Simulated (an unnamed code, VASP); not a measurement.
# BiBrO in two plane-wave programs

Wanted: the spread between two codes on one cell, functional and k mesh. The cell is taken from a series of runs on this material, whose earlier steps may have relaxed, scaled, displaced or heated it; both programs get it as it stands.

Method: plane waves, with VASP 6.6.1 beside it; PBE, in the unnamed code.

## 1. The structure

Symmetry: P4/nmm, No. 129, tetragonal system. The conventional cell has a = 3.916 Å, b = 3.916 Å, c = 8.077 Å, α = 90.00°, β = 90.00°, γ = 90.00°. Nearest to Bi lie 4 O at 2.32 Å and 4 Br at 3.18 Å. Nearest to Br lie 4 Bi at 3.18 Å. Nearest to O lie 4 Bi at 2.32 Å. Farther neighbours and most contacts between anions are not listed.

## 2. VASP: single point, PBE

With cell and atoms fixed, the geometry can't cause a difference; cores, projectors, grids and the points listed under the comparison can.

Lines of VASP's logs that name or quote its potential files are left out.

Contents of INCAR:

```
SYSTEM = BiBrO
ALGO     = Normal         ! electronic algorithm
EDIFF    = 1E-6           ! SCF threshold, eV
ENCUT    = 520            ! plane-wave cutoff, eV
GGA      = PE             ! functional
ISIF     = 2              ! what is computed and relaxed
ISMEAR   = -1             ! smearing method
LASPH    = .True.         ! aspherical terms in the spheres
LCHARG   = .True.         ! write CHGCAR
LELF     = .True.         ! ELF
LREAL    = .False.        ! projectors in reciprocal space
LVHAR    = .True.       
LWAVE    = .False.        ! write WAVECAR
NBANDS   = 37             ! bands
NELM     = 80             ! most SCF steps
PREC     = Accurate       ! precision mode
SIGMA    = 0.02           ! smearing width, eV
```

Contents of POSCAR:

```
BiBrO
1.0
    3.9160000000      0.0000000000      0.0000000000
    0.0000000000      3.9160000000      0.0000000000
    0.0000000000      0.0000000000      8.0770000000
Bi Br O
2 2 2
Direct
    0.0000000000      0.5000000000      0.1540000000
    0.5000000000      0.0000000000      0.8460000000
    0.0000000000      0.5000000000      0.6530000000
    0.5000000000      0.0000000000      0.3470000000
    0.0000000000      0.0000000000      0.0000000000
    0.5000000000      0.5000000000      0.0000000000
```

Contents of KPOINTS:

```
k-points
0
Gamma
  6 6 4
  0 0 0
```

PAW data sets: Bi_d, Br and O (PBE family, release 64).

Run with:

```bash
> mpirun -np 1 vasp_std > vasp.out
```

Numbers of over 12 decimals in the logs are rounded to 6 here.

The log of the run:

```text
[banner, memory and clock lines left out]
POSCAR found type information on POSCAR BiBrO
 POSCAR found :  3 types and       6 ions
 LDA part: xc-table for (Slater+PW92), standard interpolation
 POSCAR, INCAR and KPOINTS ok, starting setup
 FFT: planning ... GRIDC
 FFT: planning ... GRID_SOFT
 FFT: planning ... GRID
 WAVECAR not read
 entering main loop
N       E                     dE             d eps       ncg     rms          rms(c)
DAV:   1     0.629036772986E+03    0.62904E+03   -0.27423E+04  2220   0.168E+03
DAV:   2     0.575624288612E+02   -0.57147E+03   -0.55074E+03  2348   0.452E+02
DAV:   3    -0.277810102405E+02   -0.85343E+02   -0.82265E+02  2697   0.180E+02
DAV:   4    -0.318799109636E+02   -0.40989E+01   -0.40654E+01  2512   0.412E+01
DAV:   5    -0.320174916430E+02   -0.13758E+00   -0.13753E+00  2980   0.790E+00    0.126E+01
DAV:   6    -0.277709717472E+02    0.42465E+01   -0.14844E+01  3367   0.414E+01    0.509E+00
DAV:   7    -0.276638457977E+02    0.10713E+00   -0.33969E+00  2405   0.984E+00    0.310E+00
DAV:   8    -0.276716197125E+02   -0.77739E-02   -0.60991E-01  2657   0.392E+00    0.125E+00
DAV:   9    -0.276650853083E+02    0.65344E-02   -0.52485E-02  3187   0.186E+00    0.472E-01
DAV:  10    -0.276658583885E+02   -0.77308E-03   -0.16076E-02  2755   0.984E-01    0.101E-01
DAV:  11    -0.276659593760E+02   -0.10099E-03   -0.11371E-03  2820   0.218E-01    0.386E-02
DAV:  12    -0.276660190282E+02   -0.59652E-04   -0.25377E-04  2660   0.804E-02    0.223E-02
DAV:  13    -0.276660159151E+02    0.31131E-05   -0.51697E-05  3126   0.577E-02    0.912E-03
DAV:  14    -0.276660147222E+02    0.11929E-05   -0.82582E-06  2627   0.182E-02    0.231E-03
DAV:  15    -0.276660145998E+02    0.12243E-06   -0.82008E-07  1435   0.558E-03
   1 F= -.27666015E+02 E0= -.27666015E+02  d E =-.110706E-11
```

Parts of OUTCAR (step 2):

```text
 ion  position               nearest neighbor table
   1  0.000  0.500  0.154-   5 2.32   6 2.32   5 2.32   6 2.32   4 3.18   4 3.18   4 3.18   4 3.18
                             2 3.72   2 3.72   2 3.72   2 3.72
   2  0.500  0.000  0.846-   5 2.32   6 2.32   6 2.32   5 2.32   3 3.18   3 3.18   3 3.18   3 3.18
                             1 3.72   1 3.72   1 3.72   1 3.72
   3  0.000  0.500  0.653-   2 3.18   2 3.18   2 3.18   2 3.18
   4  0.500  0.000  0.347-   1 3.18   1 3.18   1 3.18   1 3.18
   5  0.000  0.000  0.000-   1 2.32   2 2.32   1 2.32   2 2.32
   6  0.500  0.500  0.000-   1 2.32   2 2.32   2 2.32   1 2.32

----------------------------------------------------------------------------------------

  volume of cell :     123.8612

  direct lattice vectors                    reciprocal lattice vectors
     3.916000000  0.000000000  0.000000000     0.255362615  0.000000000  0.000000000
     0.000000000  3.916000000  0.000000000     0.000000000  0.255362615  0.000000000
     0.000000000  0.000000000  8.077000000     0.000000000  0.000000000  0.123808345

 Following reciprocal coordinates:
            Coordinates               Weight
  0.000000  0.000000  0.000000      1.000000
  0.166667  0.000000  0.000000      4.000000
  0.333333  0.000000  0.000000      4.000000
  0.500000  0.000000  0.000000      2.000000
  0.166667  0.166667  0.000000      4.000000
  0.333333  0.166667  0.000000      8.000000
  0.500000  0.166667  0.000000      4.000000
  0.333333  0.333333  0.000000      4.000000
  0.500000  0.333333  0.000000      4.000000
  0.500000  0.500000  0.000000      1.000000
[...]
13      -8.7856      2.00000
     14      -8.7856      2.00000
     15      -5.6194      2.00000
     16      -5.6194      2.00000
     17      -0.4490      2.00000
     18      -0.4490      2.00000
     19       1.0159      2.00000
     20       1.0159      2.00000
     21       2.1912      2.00000
     22       2.1912      2.00000
     23       2.6396      2.00000
     24       2.6396      2.00000
     25       3.0693      2.00000
     26       3.0693      2.00000
     27       3.5057      2.00000
     28       3.5057      2.00000
     29       7.9976      0.00000
     30       7.9976      0.00000
     31       9.5247      0.00000
     32       9.5247      0.00000
     33      10.4459      0.00000
     34      10.4459      0.00000
     35      13.4620      0.00000
     36      13.4620      0.00000
     37      14.7903      0.00000

 k-point    20 :       0.5000    0.5000    0.2500
  band No.  band energies     occupation
      1     -17.9691      2.00000
      2     -17.9691      2.00000
      3     -17.7565      2.00000
      4     -17.7565      2.00000
      5     -17.7171      2.00000
      6     -17.7171      2.00000
      7     -17.7114      2.00000
      8     -17.7114      2.00000
      9     -17.6953      2.00000
     10     -17.6953      2.00000
     11     -12.7129      2.00000
     12     -12.7129      2.00000
     13      -8.7369      2.00000
     14      -8.7369      2.00000
     15      -5.8150      2.00000
     16      -5.8150      2.00000
     17      -0.3017      2.00000
     18      -0.3017      2.00000
     19       1.0054      2.00000
     20       1.0054      2.00000
     21       1.5017      2.00000
     22       1.5017      2.00000
     23       2.8371      2.00000
     24       2.8371      2.00000
     25       3.2482      2.00000
     26       3.2482      2.00000
     27       3.3050      2.00000
     28       3.3050      2.00000
     29       7.9429      0.00000
     30       7.9429      0.00000
     31       9.5260      0.00000
     32       9.5260      0.00000
     33      10.3512      0.00000
     34      10.3512      0.00000
     35      13.6946      0.00000
     36      13.6946      0.00000
     37      15.1645      0.00000

 k-point    21 :       0.0000    0.0000    0.5000
  band No.  band energies     occupation
      1     -17.9763      2.00000
      2     -17.7844      2.00000
      3     -17.7844      2.00000
      4     -17.7794      2.00000
      5     -17.7663      2.00000
      6     -17.7466      2.00000
      7     -17.7189      2.00000
      8     -17.7138      2.00000
      9     -17.7138      2.00000
     10     -17.6903      2.00000
     11     -14.4172      2.00000
     12     -11.9152      2.00000
     13      -9.5640      2.00000
     14      -8.9963      2.00000
     15      -5.2992      2.00000
     16      -3.0493      2.00000
     17      -0.4723      2.00000
     18      -0.4723      2.00000
     19       2.3096      2.00000
     20       2.3269      2.00000
     21       2.4021      2.00000
     22       2.4021      2.00000
     23       3.0127      2.00000
     24       3.0127      2.00000
     25       3.3371      2.00000
     26       3.7792      2.00000
     27       3.7792      2.00000
     28       4.0910      2.00000
     29       6.4605      0.00000
     30       6.8178      0.00000
     31       9.0824      0.00000
     32       9.0824      0.00000
     33      10.9918      0.00000
     34      10.9918      0.00000
     35      11.4969      0.00000
     36      12.0489      0.00000
     37      13.9796      0.00000

 k-point    22 :       0.1667    0.0000    0.5000
  band No.  band energies     occupation
      1     -17.9681      2.00000
      2     -17.7841      2.00000
      3     -17.7821      2.00000
      4     -17.7691      2.00000
      5     -17.7668      2.00000
      6     -17.7433      2.00000
      7     -17.7399      2.00000
      8     -17.7347      2.00000
      9     -17.7041      2.00000
     10     -17.6930      2.00000
     11     -14.2289      2.00000
     12     -12.0383      2.00000
     13      -9.4500      2.00000
     14      -8.9491      2.00000
     15      -5.3909      2.00000
     16      -3.4408      2.00000
     17      -0.4801      2.00000
     18      -0.2925      2.00000
     19       1.7554      2.00000
     20       2.1630      2.00000
     21       2.2328      2.00000
     22       2.2520      2.00000
     23       3.0883      2.00000
     24       3.0908      2.00000
     25       3.1040      2.00000
     26       3.8081      2.00000
     27       3.8666      2.00000
     28       3.9388      2.00000
     29       7.2734      0.00000
     30       7.6252      0.00000
     31       9.0928      0.00000
     32       9.1390      0.00000
     33       9.9205      0.00000
     34      10.5871      0.00000
     35      12.1186      0.00000
     36      13.1090      0.00000
     37      13.9262      0.00000

 [... further k-points ...]

------------------------ aborting loop because EDIFF is reached ----------------------------------------

  FORCE on cell =-STRESS in cart. coord.  units (eV):
  Direction    XX          YY          ZZ          XY          YZ          ZX
  --------------------------------------------------------------------------------------
  augment   265.68791   265.68791   263.63769    -0.00000    -0.00000    -0.00000
  -------------------------------------------------------------------------------------
  Total        3.1461085      3.1461085      3.0347252      0.0000000     -0.0000000      0.0000000
  in kB       40.6957291     40.6957291     39.2549568      0.0000000     -0.0000000      0.0000000
  external PRESSURE =      40.2154716 kB  Pullay stress =       0.0000000 kB

 VOLUME and BASIS-vectors are now :
 -----------------------------------------------------------------------------
  energy-cutoff  :      520.00
  volume of cell :      123.86
      direct lattice vectors                 reciprocal lattice vectors
     3.916000000  0.000000000  0.000000000     0.255362615  0.000000000  0.000000000
     0.000000000  3.916000000  0.000000000     0.000000000  0.255362615  0.000000000
     0.000000000  0.000000000  8.077000000     0.000000000  0.000000000  0.123808345

 POSITION                                       TOTAL-FORCE (eV/Angst)
 -----------------------------------------------------------------------------------
      0.00000      1.95800      1.24386        -0.000000      0.000000      0.455803
      1.95800      0.00000      6.83314         0.000000      0.000000     -0.455803
      0.00000      1.95800      5.27428         0.000000      0.000000      0.012707
      1.95800      0.00000      2.80272        -0.000000      0.000000     -0.012707
      0.00000      0.00000      0.00000        -0.000000     -0.000000      0.000000
      1.95800      1.95800      0.00000        -0.000000      0.000000      0.000000
 -----------------------------------------------------------------------------------
    total drift:                                0.000000      0.000000      0.000000

  FREE ENERGIE OF THE ION-ELECTRON SYSTEM (eV)
  ---------------------------------------------------
  free  energy   TOTEN  =       -27.6660145998 eV

  energy  without entropy=      -27.6660145998  energy(sigma->0) =      -27.66601460

[... 2 further parts left out ...]
```

The run ends at a pressure of 4.02 GPa, with forces up to 0.46 eV/Å.

[end of part 1 of 2]

[Lines on the potential files, build, host, timing and source positions are cut from VASP's logs without a mark.]

[Logs are printed without paths, hosts, clocks, repeated set-up lines and the standing remarks that a program may print on its own settings, such as how far it seeks lower states.]

[Hosts, paths, dates, database ids (printed as entryN), source tags and the programs' standing remarks are cut or masked in the printed files.]

[VASP runs that did not converge can be left out without a line of their own.]
